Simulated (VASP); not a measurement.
# LaGa2 (P6/mmm) in VASP: a series of runs

Runs on LaGa2. Level: r2SCAN. Tasks: single point.

Everything below comes from runs of VASP 6.6.1. Logs are shortened: lines on timing, memory, paths and dates and some standing lists are left out, and cuts for length are marked.

### 1 The cell of the first run

The structure is hexagonal, space group P6/mmm (No. 191). The conventional cell has a = 4.350 Å, b = 4.350 Å, c = 4.556 Å, α = 90.00°, β = 90.00°, γ = 120.00°. Within 4.6 Å of La (site symmetry 6/mmm) lie 12 Ga at 3.39 Å and 8 La at 4.35 to 4.56 Å. Within 3.4 Å of Ga (site symmetry -6m2) lie 3 Ga at 2.51 Å and 6 La at 3.39 Å.

### 2 Single point, r2SCAN

Contents of POSCAR:

```
LaGa2
1.0
    4.3497242823      0.0000000000      0.0000000000
   -2.1748621412      3.7669717280      0.0000000000
    0.0000000000      0.0000000000      4.5555361900
La Ga
1 2
Direct
    0.0000000000      0.0000000000      0.0000000000
    0.3333333333      0.6666666667      0.5000000000
    0.6666666667      0.3333333333      0.5000000000
```

Contents of INCAR.step1:

```
PREC = Accurate ; ENCUT = 520
ISMEAR = -1 ; SIGMA = 0.1
LREAL = F ; LASPH = T
NELM = 80 ; NBANDS = 26
GGA = PE ; ALGO = Normal
EDIFF = 1E-4 ; LWAVE = T
LCHARG = F
```

Contents of INCAR.step2:

```
PREC = Accurate ; ENCUT = 520
EDIFF = 1E-6 ; ISMEAR = -1
SIGMA = 0.1 ; LREAL = F
LASPH = T ; NELM = 80
ALGO = Normal ; ISIF = 2
LWAVE = F ; LCHARG = F
METAGGA = R2SCAN ; LMIXTAU = T
NBANDS = 26 ; ISTART = 1
```

Contents of KPOINTS:

```
regular mesh
0
Gamma
  9 9 8
```

Potentials or basis: VASP PAW PBE potentials, release 64 (La, Ga_d).

Started as:

```
$ cat potpaw_PBE.64/La/POTCAR potpaw_PBE.64/Ga_d/POTCAR > POTCAR
$ cp INCAR.step1 INCAR
$ mpirun -np 1 vasp_std > vasp.out
$ cp INCAR.step2 INCAR
$ mpirun -np 1 vasp_std > vasp.out
```

OUTCAR:

```text
PREC = Accurate
   ENCUT = 520
   EDIFF = 1E-6
   ISMEAR = -1
   LREAL = F
   LASPH = T
   NELM = 80
   ISIF = 2
   METAGGA = R2SCAN
   ISTART = 1

 ion  position               nearest neighbor table
   1  0.000  0.000  0.000-
   2  0.333  0.667  0.500-   3 2.51   3 2.51   3 2.51
   3  0.667  0.333  0.500-   2 2.51   2 2.51   2 2.51

  LATTYP: Found a hexagonal cell.
 ALAT       =     4.3497242823
 C/A-ratio  =     1.0473160813

  Lattice vectors:

 A1 = (   4.3497242823,   0.0000000000,   0.0000000000)
 A2 = (  -2.1748621412,   3.7669717280,   0.0000000000)
 A3 = (   0.0000000000,   0.0000000000,   4.5555361900)

Analysis of symmetry for initial positions (statically):
=====================================================================
 Subroutine PRICEL returns:
 Original cell was already a primitive cell.

 Routine SETGRP: Setting up the symmetry group for a
 hexagonal supercell.

 Subroutine GETGRP returns: Found 24 space group operations
 (whereof 24 operations were pure point group operations)
 out of a pool of 24 trial point group operations.

The static configuration has the point symmetry D_6h.

Analysis of symmetry for dynamics (positions and initial velocities):
=====================================================================
 Subroutine PRICEL returns:
 Original cell was already a primitive cell.

 Routine SETGRP: Setting up the symmetry group for a
 hexagonal supercell.

 Subroutine GETGRP returns: Found 24 space group operations
 (whereof 24 operations were pure point group operations)
 out of a pool of 24 trial point group operations.

The dynamic configuration has the point symmetry D_6h.

 Subroutine INISYM returns: Found 24 space group operations
 (whereof 24 operations are pure point group operations),
 and found     1 'primitive' translations

----------------------------------------------------------------------------------------

                                     Primitive cell

  volume of cell :      74.6438

  direct lattice vectors                    reciprocal lattice vectors
     4.349724282  0.000000000  0.000000000     0.229899629  0.132732613  0.000000000
    -2.174862141  3.766971728  0.000000000     0.000000000  0.265465226  0.000000000
     0.000000000  0.000000000  4.555536190     0.000000000  0.000000000  0.219513128

  length of vectors
     4.349724282  4.349724282  4.555536190     0.265465226  0.265465226  0.219513128

  position of ions in fractional coordinates (direct lattice)
     0.000000000  0.000000000  0.000000000
     0.333333333  0.666666667  0.500000000
     0.666666667  0.333333333  0.500000000

  ion indices of the primitive-cell ions
   primitive index   ion index
                 1           1
                 2           2
                 3           3

----------------------------------------------------------------------------------------

 KPOINTS: regular mesh

Automatic generation of k-mesh.
 Grid dimensions read from file:
 generate k-points for:    9    9    8

 Generating k-lattice:

  Cartesian coordinates                     Fractional coordinates (reciprocal lattice)
     0.025544403  0.014748068  0.000000000     0.111111111  0.000000000  0.000000000
     0.000000000  0.029496136  0.000000000     0.000000000  0.111111111  0.000000000
     0.000000000  0.000000000  0.027439141     0.000000000  0.000000000  0.125000000

  Length of vectors
     0.029496136  0.029496136  0.027439141

  Shift w.r.t. Gamma in fractional coordinates (k-lattice)
     0.000000000  0.000000000  0.000000000

 Subroutine IBZKPT returns following result:
 ===========================================

 Found     60 irreducible k-points:

 Following reciprocal coordinates:
            Coordinates               Weight
  0.000000  0.000000  0.000000      1.000000
  0.111111  0.000000  0.000000      6.000000
  0.222222  0.000000  0.000000      6.000000
  0.333333  0.000000  0.000000      6.000000
  0.444444  0.000000  0.000000      6.000000
  0.111111  0.111111  0.000000      6.000000
[... 16 lines left out ...]
  0.333333  0.222222  0.125000     24.000000
  0.333333  0.333333  0.125000      4.000000
 [... further k-points ...]
   k-points           NKPTS =     60   k-points in BZ     NKDIM =     60   number of bands    NBANDS=     26
   number of dos      NEDOS =    301   number of ions     NIONS =      3
   total plane-waves  NPLWV =  36864
   dimension x,y,z NGX =    32 NGY =   32 NGZ =   36
   dimension x,y,z NGXF=    64 NGYF=   64 NGZF=   72
   ions per type =               1   2
   NGX,Y,Z   is equivalent  to a cutoff of  12.23, 12.23, 13.14 a.u.
   NGXF,Y,Z  is equivalent  to a cutoff of  24.46, 24.46, 26.28 a.u.
 SYSTEM =  unknown system
   PREC   = accura    normal or accurate (medium, high low for compatibility)
   ISTART =      1    job   : 0-new  1-cont  2-samecut
   ICHARG =      0    charge: 1-file 2-atom 10-const
   ISPIN  =      1    spin polarized calculation?
   LNONCOLLINEAR =      F non collinear calculations
   LSORBIT =      F    spin-orbit coupling
   LASPH  =      T    aspherical Exc in radial PAW
   ENCUT  =  520.0 eV  38.22 Ry    6.18 a.u.   8.09  8.09  8.47*2*pi/ulx,y,z
   NELM   =     80;   NELMIN=  2; NELMDL=  0     # of ELM steps
   EDIFF  = 0.1E-05   stopping-criterion for ELM
   LREAL  =      F    real-space projection
   EDIFFG = 0.1E-04   stopping-criterion for IOM
   NSW    =      0    number of steps for IOM
   IBRION =     -1    ionic relax: 0-MD 1-quasi-New 2-CG
   NFREE  =      0    steps in history (QN), initial steepest desc. (CG)
   ISIF   =      2    stress and relaxation
   ISYM   =      2    0-nonsym 1-usesym 2-fastsym
   POTIM  = 0.5000    time-step for ionic-motion
   TEBEG  =    0.0;   TEEND  =   0.0 temperature during run
   PSTRESS=    0.0 pullay stress
   NELECT =      37.0000    total number of electrons
   NUPDOWN=      -1.0000    fix difference up-down
   EMIN   =  10.00;   EMAX   =-10.00  energy-range for DOS
   EFERMI =   0.00;   METHOD = LEGACY
   ISMEAR =    -1;   SIGMA  =   0.10  broadening in eV -4-tet -1-fermi 0-gaus
   EFERMI_NEDOS =   21; number of points for ismear=-14 and -15
   IALGO  =     38    algorithm
   IMIX   =      4    mixing-type and parameters
     AMIX     =   0.40;   BMIX     =  1.00
     AMIX_MAG =   1.60;   BMIX_MAG =  1.00
  volume/ion in A,a.u.               =      24.88       167.91
  Fermi-wavevector in a.u.,A,eV,Ry     =   1.295620  2.448366 22.839153  1.678630
  Thomas-Fermi vector in A             =   2.427128
   LORBIT       =      0    0 simple, 1 ext, 2 COOP (PROOUT), +10 PAW based schemes
   METAGGA = R2SCAN    functional components
   LHFCALC =     F    Hartree Fock is set to
   AEXX    =    0.0000 exact exchange contribution
   IVDW    =     0    specifies the selected vdW correction
   LEPSILON=     F    determine dielectric tensor
   LRPA    =     F    only Hartree local field effects (RPA)
 non-spin polarized calculation
  energy-cutoff  :      520.00
  volume of cell :       74.64
 maximum number of plane-waves:      2028
   NGX = 17   NGY = 17   NGZ = 17

 number of electron      37.0000017 magnetization

 Free energy of the ion-electron system (eV)
  ---------------------------------------------------
  ext. energy  EPLUGINS =         0.00000000
  ---------------------------------------------------
  free energy    TOTEN  =       -55.10353819 eV

  energy without entropy =      -55.05896223  energy(sigma->0) =      -55.08125021

 E-fermi :   6.3044     XC(G=0): -11.0460

 val. band max:        6.2964387948   @ k =   0.2222   0.1111   0.3750
 cond. band min:       6.3492172797   @ k =   0.2222   0.0000   0.0000
 fundamental gap:      0.0527784849
 Fermi energy:         6.3043734478

 k-point     1 :       0.0000    0.0000    0.0000
  band No.  band energies     occupation
      1     -27.6650      2.00000
      2     -10.9498      2.00000
      3     -10.7611      2.00000
      4     -10.7611      2.00000
      5      -8.7107      2.00000
      6      -8.6474      2.00000
[... 18 lines left out ...]
     25       8.8196      0.00000
     26       8.9972      0.00000

 k-point     2 :       0.1111    0.0000    0.0000
  band No.  band energies     occupation
      1     -27.6624      2.00000
      2     -10.9463      2.00000
      3     -10.8023      2.00000
      4     -10.7686      2.00000
      5      -8.7140      2.00000
      6      -8.6772      2.00000
[... 18 lines left out ...]
     25       8.8173      0.00000
     26       8.8771      0.00000

 k-point     3 :       0.2222    0.0000    0.0000
  band No.  band energies     occupation
      1     -27.6556      2.00000
      2     -10.9375      2.00000
      3     -10.9036      2.00000
      4     -10.7877      2.00000
      5      -8.7478      2.00000
      6      -8.7285      2.00000
[... 18 lines left out ...]
     25       8.7763      0.00000
     26       8.8340      0.00000

 k-point     4 :       0.3333    0.0000    0.0000
  band No.  band energies     occupation
      1     -27.6479      2.00000
      2     -11.0141      2.00000
      3     -10.9278      2.00000
      4     -10.8093      2.00000
      5      -8.7922      2.00000
      6      -8.7700      2.00000
[... 18 lines left out ...]
     25       8.7364      0.00000
     26       8.8975      0.00000
[... 496 lines left out ...]
      1     -27.6435      2.00000
      2     -11.0120      2.00000
      3     -10.9458      2.00000
      4     -10.8644      2.00000
      5      -8.8441      2.00000
      6      -8.7267      2.00000
[... 18 lines left out ...]
     25       8.7111      0.00000
     26       8.8078      0.00000

 k-point    23 :       0.3333    0.2222    0.1250
  band No.  band energies     occupation
      1     -27.6397      2.00000
      2     -11.0333      2.00000
      3     -10.9401      2.00000
      4     -10.9071      2.00000
      5      -8.8712      2.00000
      6      -8.7267      2.00000
[... 18 lines left out ...]
     25       8.7323      0.00000
     26       8.7553      0.00000

 k-point    24 :       0.3333    0.3333    0.1250
  band No.  band energies     occupation
      1     -27.6383      2.00000
      2     -10.9818      2.00000
      3     -10.9818      2.00000
      4     -10.9380      2.00000
      5      -8.8846      2.00000
      6      -8.6999      2.00000
[... 18 lines left out ...]
     25       8.7219      0.00000
     26       8.7376      0.00000

 [... further k-points ...]

------------------------ aborting loop because EDIFF is reached ----------------------------------------

  FORCE on cell =-STRESS in cart. coord.  units (eV):
  Direction    XX          YY          ZZ          XY          YZ          ZX
  --------------------------------------------------------------------------------------
  -------------------------------------------------------------------------------------
  Total       -1.3515292     -1.3515292     -1.0888071      0.0000000      0.0000000      0.0000000
  in kB      -29.0096457    -29.0096457    -23.3704966      0.0000000      0.0000000      0.0000000
  external PRESSURE =     -27.1299293 kB  Pullay stress =       0.0000000 kB

 VOLUME and BASIS-vectors are now :
 -----------------------------------------------------------------------------
  energy-cutoff  :      520.00
  volume of cell :       74.64
      direct lattice vectors                 reciprocal lattice vectors
     4.349724282  0.000000000  0.000000000     0.229899629  0.132732613  0.000000000
    -2.174862141  3.766971728  0.000000000     0.000000000  0.265465226  0.000000000
     0.000000000  0.000000000  4.555536190     0.000000000  0.000000000  0.219513128

 POSITION                                       TOTAL-FORCE (eV/Angst)
 -----------------------------------------------------------------------------------
      0.00000      0.00000      0.00000        -0.000000     -0.000000      0.000000
     -0.00000      2.51131      2.27777        -0.000000      0.000000      0.000000
      2.17486      1.25566      2.27777         0.000000      0.000000      0.000000
 -----------------------------------------------------------------------------------
    total drift:                               -0.000000     -0.000000     -0.000000

  FREE ENERGIE OF THE ION-ELECTRON SYSTEM (eV)
  ---------------------------------------------------
  free  energy   TOTEN  =       -55.1035381868 eV

  energy  without entropy=      -55.0589622317  energy(sigma->0) =      -55.08125021
```

Wall time 5.6 min (1 thread of Intel Xeon 6975P-C (Granite Rapids), shared host); peak memory 0.28 GiB.

What came out:

```yaml
Free_energy: -55.1035 eV
Pressure: -2.7 GPa
Band_gap_on_the_k_mesh: zero (an odd number of electrons rules out a gap without spin polarisation)
```

Caveat: the PAW data sets were made with another functional, which shifts forces and pressure a little; spin-orbit coupling is left out, which moves the levels of the heavy elements.

### 3 Single point, r2SCAN

This run uses another cell than the first one, of 25.36 Å³/atom.

Contents of POSCAR:

```
LaGa2
1.0
    4.3774302767      0.0000000000      0.0000000000
   -2.1887151383      3.7909658229      0.0000000000
    0.0000000000      0.0000000000      4.5845531200
La Ga
1 2
Direct
    0.0000000000      0.0000000000      0.0000000000
    0.3333333333      0.6666666667      0.5000000000
    0.6666666667      0.3333333333      0.5000000000
```

Contents of INCAR.step1:

```
SYSTEM = LaGa2
  ALGO = Normal
  EDIFF = 1E-4
  ENCUT = 520
  GGA = PE
  ISMEAR = -1
  LASPH = .True.
  LCHARG = .False.
  LREAL = .False.
  LWAVE = .True.
  NBANDS = 26
  NELM = 80
  PREC = Accurate
  SIGMA = 0.1
```

Contents of INCAR.step2:

```
SYSTEM = LaGa2
  ALGO = Normal
  EDIFF = 1E-7
  ENCUT = 520
  ISIF = 2
  ISMEAR = -1
  ISTART = 1
  LASPH = .True.
  LCHARG = .True.
  LELF = .True.
  LMIXTAU = .True.
  LREAL = .False.
  LVHAR = .True.
  LWAVE = .False.
  METAGGA = R2SCAN
  NBANDS = 26
  NELM = 80
  PREC = Accurate
  SIGMA = 0.1
```

Contents of KPOINTS:

```
k-points
0
Gamma
  9 9 8
  0 0 0
```

Potentials or basis: VASP PAW PBE potentials, release 64 (La, Ga_d).

Started as:

```
$ cat potpaw_PBE.64/La/POTCAR potpaw_PBE.64/Ga_d/POTCAR > POTCAR
$ cp INCAR.step1 INCAR
$ mpirun -np 1 vasp_std > vasp.out
$ cp INCAR.step2 INCAR
$ mpirun -np 1 vasp_std > vasp.out
```

Wall time 6.7 min (1 thread of Intel Xeon 6975P-C (Granite Rapids), shared host); peak memory 0.31 GiB.

Results (log left out):

```yaml
Free_energy: -55.0733 eV
Pressure: -3.9 GPa
Band_gap_on_the_k_mesh: zero (an odd number of electrons rules out a gap without spin polarisation)
```

Stress tensor (GPa, compression positive):
```
-4.14  0.00  0.00
 0.00 -4.14  0.00
 0.00  0.00 -3.28
```

Levels at points of the mesh, in eV from the Fermi level:
```csv
k point,band 16,band 17,band 18,band 19,band 20,band 21,band 22,band 23
"(0.00, 0.00, 0.00)",-0.63,-0.63,-0.40,-0.14,0.42,1.95,1.95,2.18
"(0.00, 0.00, 0.50)",-3.51,0.28,0.28,1.07,1.07,1.55,1.73,1.79
```

Caveat: the cell stands under tension; the PAW data sets were made with another functional, which shifts forces and pressure a little; spin-orbit coupling is left out, which moves the levels of the heavy elements.

The gap in the log of VASP goes by the Fermi energy; the results here count the filled bands.